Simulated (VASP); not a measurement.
# ZrOs (P4mm) in VASP: notebook

Runs on ZrOs. Level: PBEsol. Tasks: single point.

All numbers are computed with VASP 6.6.1; they aren't measurements. Logs are shortened: lines on timing, memory, paths and dates and some standing lists are left out, and cuts for length are marked.

**1. The cell of the first run**

Symmetry: P4mm, No. 99, tetragonal system. Conventional cell: a = 3.263 Å, b = 3.263 Å, c = 3.263 Å, α = 90.00°, β = 90.00°, γ = 90.00°. Zr (site symmetry 4mm) has 8 Os at 2.77 to 2.88 Å and 6 Zr at 3.26 Å within 3.7 Å. Within 3.7 Å of Os (site symmetry 4mm) lie 8 Zr at 2.77 to 2.88 Å and 6 Os at 3.26 Å.

**2. Single point, PBEsol (all Zr atoms moved -0.100 Å, as atom 1 along Cartesian [0 1 0])**

Input file INCAR:

```
ALGO     = Fast           # electronic algorithm
EDIFF    = 1E-7           # SCF threshold, eV
ENCUT    = 520            # plane-wave cutoff, eV
GGA      = PS             # functional
ISIF     = 2              # what is computed and relaxed
ISMEAR   = 0              # smearing method
LASPH    = T              # aspherical terms in the spheres
LCHARG   = F              # write CHGCAR
LREAL    = F              # projectors in reciprocal space
LWAVE    = F              # write WAVECAR
NBANDS   = 17             # bands
NELM     = 60             # most SCF steps
PREC     = Accurate       # precision mode
SIGMA    = 0.15           # smearing width, eV
```

Input file KPOINTS:

```
k-points
0
Gamma
  14 14 14
```

Input file POSCAR:

```
ZrOs
1.0
    3.2630000000      0.0000000000      0.0000000000
    0.0000000000      3.2630000000      0.0000000000
    0.0000000000      0.0000000000      3.2630000000
Zr Os
1 1
Direct
    0.5000000000      0.4693533558      0.5000000000
    0.0000000000      0.0000000000      0.0000000000
```

Potentials or basis: VASP PAW PBE potentials, release 64 (Zr_sv, Os).

Launch:

```
$ cat potpaw_PBE.64/Zr_sv/POTCAR potpaw_PBE.64/Os/POTCAR > POTCAR
$ mpirun -np 1 vasp_std > vasp.out
```

OUTCAR:

```text
EDIFF = 1E-7
   ENCUT = 520
   GGA = PS
   ISIF = 2
   ISMEAR = 0
   LASPH = T
   LREAL = F
   NELM = 60
   PREC = Accurate

 ion  position               nearest neighbor table
   1  0.500  0.469  0.500-   2 2.77   2 2.77   2 2.77   2 2.77   2 2.88   2 2.88   2 2.88   2 2.88

   2  0.000  0.000  0.000-   1 2.77   1 2.77   1 2.77   1 2.77   1 2.88   1 2.88   1 2.88   1 2.88

  LATTYP: Found a simple cubic cell.
 ALAT       =     3.2630000000

  Lattice vectors:

 A1 = (   3.2630000000,   0.0000000000,   0.0000000000)
 A2 = (   0.0000000000,   3.2630000000,   0.0000000000)
 A3 = (   0.0000000000,   0.0000000000,   3.2630000000)

Analysis of symmetry for initial positions (statically):
=====================================================================
 Subroutine PRICEL returns:
 Original cell was already a primitive cell.

 Routine SETGRP: Setting up the symmetry group for a
 simple cubic supercell.

 Subroutine GETGRP returns: Found  8 space group operations
 (whereof  8 operations were pure point group operations)
 out of a pool of 48 trial point group operations.

The static configuration has the point symmetry C_4v.

Analysis of symmetry for dynamics (positions and initial velocities):
=====================================================================
 Subroutine PRICEL returns:
 Original cell was already a primitive cell.

 Routine SETGRP: Setting up the symmetry group for a
 simple cubic supercell.

 Subroutine GETGRP returns: Found  8 space group operations
 (whereof  8 operations were pure point group operations)
 out of a pool of 48 trial point group operations.

The dynamic configuration has the point symmetry C_4v.

 Subroutine INISYM returns: Found  8 space group operations
 (whereof  8 operations are pure point group operations),
 and found     1 'primitive' translations

----------------------------------------------------------------------------------------

                                     Primitive cell

  volume of cell :      34.7417

  direct lattice vectors                    reciprocal lattice vectors
     3.263000000  0.000000000  0.000000000     0.306466442  0.000000000  0.000000000
     0.000000000  3.263000000  0.000000000     0.000000000  0.306466442  0.000000000
     0.000000000  0.000000000  3.263000000     0.000000000  0.000000000  0.306466442

  length of vectors
     3.263000000  3.263000000  3.263000000     0.306466442  0.306466442  0.306466442

[... 74 lines left out ...]
   ISPIN  =      1    spin polarized calculation?
   LNONCOLLINEAR =      F non collinear calculations
   LSORBIT =      F    spin-orbit coupling
   LASPH  =      T    aspherical Exc in radial PAW
   ENCUT  =  520.0 eV  38.22 Ry    6.18 a.u.   6.07  6.07  6.07*2*pi/ulx,y,z
   NELM   =     60;   NELMIN=  2; NELMDL= -5     # of ELM steps
   EDIFF  = 0.1E-06   stopping-criterion for ELM
   LREAL  =      F    real-space projection
   EDIFFG = 0.1E-05   stopping-criterion for IOM
   NSW    =      0    number of steps for IOM
   IBRION =     -1    ionic relax: 0-MD 1-quasi-New 2-CG
   NFREE  =      0    steps in history (QN), initial steepest desc. (CG)
   ISIF   =      2    stress and relaxation
   ISYM   =      2    0-nonsym 1-usesym 2-fastsym
   POTIM  = 0.5000    time-step for ionic-motion
   TEBEG  =    0.0;   TEEND  =   0.0 temperature during run
   PSTRESS=    0.0 pullay stress
   NELECT =      20.0000    total number of electrons
   NUPDOWN=      -1.0000    fix difference up-down
   EMIN   =  10.00;   EMAX   =-10.00  energy-range for DOS
   EFERMI =   0.00;   METHOD = LEGACY
   ISMEAR =     0;   SIGMA  =   0.15  broadening in eV -4-tet -1-fermi 0-gaus
   EFERMI_NEDOS =   21; number of points for ismear=-14 and -15
   IALGO  =     68    algorithm
   IMIX   =      4    mixing-type and parameters
     AMIX     =   0.40;   BMIX     =  1.00
     AMIX_MAG =   1.60;   BMIX_MAG =  1.00
  volume/ion in A,a.u.               =      17.37       117.22
  Fermi-wavevector in a.u.,A,eV,Ry     =   1.361866  2.573554 25.234445  1.854679
  Thomas-Fermi vector in A             =   2.488405
   LORBIT       =      0    0 simple, 1 ext, 2 COOP (PROOUT), +10 PAW based schemes
   GGA     = PS    functional components
   LHFCALC =     F    Hartree Fock is set to
   AEXX    =    0.0000 exact exchange contribution
   IVDW    =     0    specifies the selected vdW correction
   LEPSILON=     F    determine dielectric tensor
   LRPA    =     F    only Hartree local field effects (RPA)
 non-spin polarized calculation
 RMM-DIIS sequential band-by-band and
 Gauss-broadening in eV      SIGMA  =   0.15
  energy-cutoff  :      520.00
  volume of cell :       34.74
 maximum number of plane-waves:       968
   NGX = 13   NGY = 13   NGZ = 13

 number of electron      19.9999999 magnetization

 Free energy of the ion-electron system (eV)
  ---------------------------------------------------
  ext. energy  EPLUGINS =         0.00000000
  ---------------------------------------------------
  free energy    TOTEN  =       -22.38144253 eV

  energy without entropy =      -22.37821099  energy(sigma->0) =      -22.37982676

 E-fermi :   9.6814     XC(G=0): -12.7601

 val. band max:        9.6524150677   @ k =   0.1429   0.0000   0.5000
 cond. band min:       9.6825063989   @ k =   0.0000   0.5000   0.1429
 fundamental gap:      0.0300913312
 Fermi energy:         9.6814051294

 k-point     1 :       0.0000    0.0000    0.0000
  band No.  band energies     occupation
      1     -38.9548      2.00000
      2     -16.8479      2.00000
      3     -16.8437      2.00000
      4     -16.8437      2.00000
      5       1.6942      2.00000
      6       4.4626      2.00000
[... 457 lines left out ...]
      4     -16.8301      2.00000
      5       3.3850      2.00000
      6       5.3070      2.00000
[... 9 lines left out ...]
     16      15.2623      0.00000
     17      21.9559      0.00000

 [... further k-points ...]
[... 5 lines left out ...]
  --------------------------------------------------------------------------------------
  -------------------------------------------------------------------------------------
  Total       -0.5049707     -0.5780942     -0.5049707      0.0000000     -0.0000000      0.0000000
  in kB      -23.2876417    -26.6598682    -23.2876417      0.0000000     -0.0000000      0.0000000
  external PRESSURE =     -24.4117172 kB  Pullay stress =       0.0000000 kB

 VOLUME and BASIS-vectors are now :
 -----------------------------------------------------------------------------
  energy-cutoff  :      520.00
  volume of cell :       34.74
      direct lattice vectors                 reciprocal lattice vectors
     3.263000000  0.000000000  0.000000000     0.306466442  0.000000000  0.000000000
     0.000000000  3.263000000  0.000000000     0.000000000  0.306466442  0.000000000
     0.000000000  0.000000000  3.263000000     0.000000000  0.000000000  0.306466442

 POSITION                                       TOTAL-FORCE (eV/Angst)
 -----------------------------------------------------------------------------------
      1.63150      1.53150      1.63150         0.000000      0.731824     -0.000000
      0.00000      0.00000      0.00000        -0.000000     -0.731824      0.000000
 -----------------------------------------------------------------------------------
    total drift:                                0.000000     -0.000674     -0.000000

  FREE ENERGIE OF THE ION-ELECTRON SYSTEM (eV)
  ---------------------------------------------------
  free  energy   TOTEN  =       -22.3814425342 eV

  energy  without entropy=      -22.3782109878  energy(sigma->0) =      -22.37982676
```

OSZICAR:

```text
N       E                     dE             d eps       ncg     rms          rms(c)
DAV:   1     0.148596679398E+03    0.14860E+03   -0.10602E+04 10256   0.116E+03
DAV:   2    -0.139397157026E+02   -0.16254E+03   -0.15522E+03 10874   0.349E+02
DAV:   3    -0.230662805444E+02   -0.91266E+01   -0.89885E+01 16221   0.680E+01
[... 18 lines left out ...]
RMM:  22    -0.223814419567E+02   -0.25114E-06   -0.24352E-06  9891   0.592E-03    0.149E-03
RMM:  23    -0.223814421653E+02   -0.20860E-06   -0.17657E-06  9133   0.479E-03    0.141E-03
RMM:  24    -0.223814423302E+02   -0.16487E-06   -0.12900E-06  8040   0.393E-03    0.144E-03
RMM:  25    -0.223814424452E+02   -0.11498E-06   -0.96197E-07  7649   0.334E-03    0.142E-03
RMM:  26    -0.223814425342E+02   -0.89052E-07   -0.71265E-07  6868   0.283E-03
   1 F= -.22381443E+02 E0= -.22379827E+02  d E =-.323155E-02
```

Run time: 70 s. Hardware: 1 thread of Intel Xeon 6975P-C (Granite Rapids), shared host; peak memory 0.29 GiB.

What came out:

| Quantity | Value |
| --- | --- |
| Free energy | -22.3814 eV |
| Pressure | -2.4 GPa |
| Largest force | 0.732 eV/Å |
| Band gap on the k mesh | zero (bands 10 and 11 overlap by 1.36 eV) |

Forces in eV/Å, atoms in the order of the input:
```
Zr   0.000  0.732  0.000
Os   0.000 -0.732  0.000
```

Stress tensor (GPa, compression positive):
```
-2.33  0.00  0.00
 0.00 -2.67  0.00
 0.00  0.00 -2.33
```

Caveat: the cell differs from its parent crystal (all Zr atoms moved -0.100 Å, as atom 1 along Cartesian [0 1 0]); the PAW data sets were made with another functional, which shifts forces and pressure a little; spin-orbit coupling is left out, which moves the levels of the heavy elements.

**3. Single point, PBEsol (all Zr atoms moved +0.050 Å, as atom 1 along Cartesian [0 1 0])**

Input file INCAR:

```
SYSTEM = ZrOs
ALGO = Fast
EDIFF = 1E-6
ENCUT = 520
GGA = PS
ISIF = 2
ISMEAR = 0
LASPH = .True.
LCHARG = .False.
LREAL = .False.
LWAVE = .False.
NBANDS = 17
NELM = 60
PREC = Accurate
SIGMA = 0.15
```

Input file KPOINTS:

```
k-points
0
Gamma
  14 14 14
  0 0 0
```

POSCAR: that of step 2 with these lines changed.

```diff
@@ -8,3 +8,3 @@
 Direct
-    0.5000000000      0.4693533558      0.5000000000
+    0.5000000000      0.5153233221      0.5000000000
     0.0000000000      0.0000000000      0.0000000000
```

Potentials or basis: VASP PAW PBE potentials, release 64 (Zr_sv, Os).

Launch:

```
$ cat potpaw_PBE.64/Zr_sv/POTCAR potpaw_PBE.64/Os/POTCAR > POTCAR
$ mpirun -np 1 vasp_std > vasp.out
```

Run time: 53 s. Hardware: 1 thread of Intel Xeon 6975P-C (Granite Rapids), shared host; peak memory 0.28 GiB.

It converged, with:

```
Free energy            : -22.4088 eV
Pressure               : -3.0 GPa
Largest force          : 0.364 eV/Å
Band gap on the k mesh : zero (bands 10 and 11 overlap by 1.35 eV)
```

Forces in eV/Å, atoms in the order of the input:
```
Zr   0.000 -0.364  0.000
Os   0.000  0.364  0.000
```

Stress tensor (GPa, compression positive):
```
-2.93  0.00  0.00
 0.00 -3.02  0.00
 0.00  0.00 -2.93
```

Levels at points of the mesh, in eV from the Fermi level:
| k point | band 8 | band 9 | band 10 | band 11 | band 12 | band 13 |
| --- | --- | --- | --- | --- | --- | --- |
| (0.00, 0.00, 0.00) | -1.57 | -1.55 | -1.55 | 2.13 | 2.17 | 5.22 |
| (0.50, 0.00, 0.00) | -1.74 | -1.65 | -0.99 | -0.68 | 0.98 | 1.03 |
| (0.00, 0.50, 0.00) | -1.64 | -1.64 | -1.07 | -0.68 | 1.01 | 1.01 |
| (0.50, 0.50, 0.00) | -3.29 | 0.52 | 0.59 | 1.22 | 1.25 | 2.85 |
| (0.50, 0.00, 0.50) | -3.28 | 0.52 | 0.59 | 1.23 | 1.23 | 2.82 |
| (0.50, 0.50, 0.50) | -2.12 | -2.12 | -2.12 | 0.62 | 0.62 | 3.89 |

Caveat: the cell differs from its parent crystal (all Zr atoms moved +0.050 Å, as atom 1 along Cartesian [0 1 0]); the PAW data sets were made with another functional, which shifts forces and pressure a little; spin-orbit coupling is left out, which moves the levels of the heavy elements.

**4. Single point, PBEsol (all Zr atoms moved +0.125 Å, as atom 1 along Cartesian [0 1 0])**

Input file INCAR:

```
SYSTEM = ZrOs
PREC = Accurate ; ENCUT = 520
EDIFF = 1E-7 ; ISMEAR = 0
SIGMA = 0.15 ; LREAL = .False.
LASPH = .True. ; NELM = 100
ALGO = Fast ; ISIF = 2
LWAVE = .False. ; LCHARG = .True.
GGA = PS ; LELF = .True.
LVHAR = .True. ; NBANDS = 17
```

Input file KPOINTS:

```
regular mesh
0
Gamma
  14 14 14
  0 0 0
```

POSCAR: that of step 3 with these lines changed.

```diff
@@ -8,3 +8,3 @@
 Direct
-    0.5000000000      0.5153233221      0.5000000000
+    0.5000000000      0.5383083052      0.5000000000
     0.0000000000      0.0000000000      0.0000000000
```

Launch:

```
$ cat potpaw_PBE.64/Zr_sv/POTCAR potpaw_PBE.64/Os/POTCAR > POTCAR
$ mpirun -np 1 vasp_std > vasp.out
```

Wall time 77 s (1 thread of Intel Xeon 6975P-C (Granite Rapids), shared host); peak memory 0.29 GiB.

It converged, with:

```yaml
Free_energy: -22.3608 eV
Pressure: -2.1 GPa
Largest_force: 0.919 eV/Å
Band_gap_on_the_k_mesh: zero (bands 10 and 11 overlap by 1.33 eV)
```

Forces on the atoms (eV/Å):
```
Zr   0.000 -0.919  0.000
Os   0.000  0.919  0.000
```

Stress tensor (GPa, compression positive):
```
-1.88  0.00  0.00
 0.00 -2.40  0.00
 0.00  0.00 -1.88
```

Levels at points of the mesh, in eV from the Fermi level:
```tsv
k point	band 7	band 8	band 9	band 10	band 11	band 12	band 13	band 14
(0.00, 0.00, 0.00)	-5.17	-1.65	-1.56	-1.56	1.95	2.17	5.11	5.11
(0.50, 0.00, 0.00)	-3.55	-2.06	-1.73	-0.83	-0.69	0.91	1.14	1.18
(0.00, 0.50, 0.00)	-3.53	-1.68	-1.68	-0.99	-0.80	0.96	0.98	0.98
(0.50, 0.50, 0.00)	-3.33	-3.33	0.45	0.53	1.12	1.29	2.93	5.07
(0.50, 0.00, 0.50)	-3.27	-3.27	0.47	0.50	1.20	1.20	2.71	5.08
(0.50, 0.50, 0.50)	-2.88	-2.16	-2.11	-2.11	0.57	0.58	3.84	5.25
```

Caveat: the cell differs from its parent crystal (all Zr atoms moved +0.125 Å, as atom 1 along Cartesian [0 1 0]); the PAW data sets were made with another functional, which shifts forces and pressure a little; spin-orbit coupling is left out, which moves the levels of the heavy elements.

**5. The runs side by side**

```tsv
cell	further INCAR settings	gap on the mesh (eV)	pressure (GPa)	largest force (eV/Å)
as given, atomic positions A	ALGO = Fast; EDIFF = 1e-07; NBANDS = 17	none	-2.4	0.73
as given, atomic positions B	ALGO = Fast; EDIFF = 1e-06; NBANDS = 17	none	-3.0	0.36
as given, atomic positions C	ALGO = Fast; EDIFF = 1e-07; NBANDS = 17	none	-2.1	0.92
```

Alike in all rows: task single point; level PBEsol; potentials or basis VASP PAW PBE potentials, release 64 (Zr_sv, Os); no spin polarisation; k mesh 14 × 14 × 14; cutoff (eV) 520; smearing gaussian 0.15 eV.

Caveats: the PAW data sets were made with another functional, which shifts forces and pressure a little; spin-orbit coupling is left out, which moves the levels of the heavy elements.

Absolute energies hang on the potentials; compare differences alone.
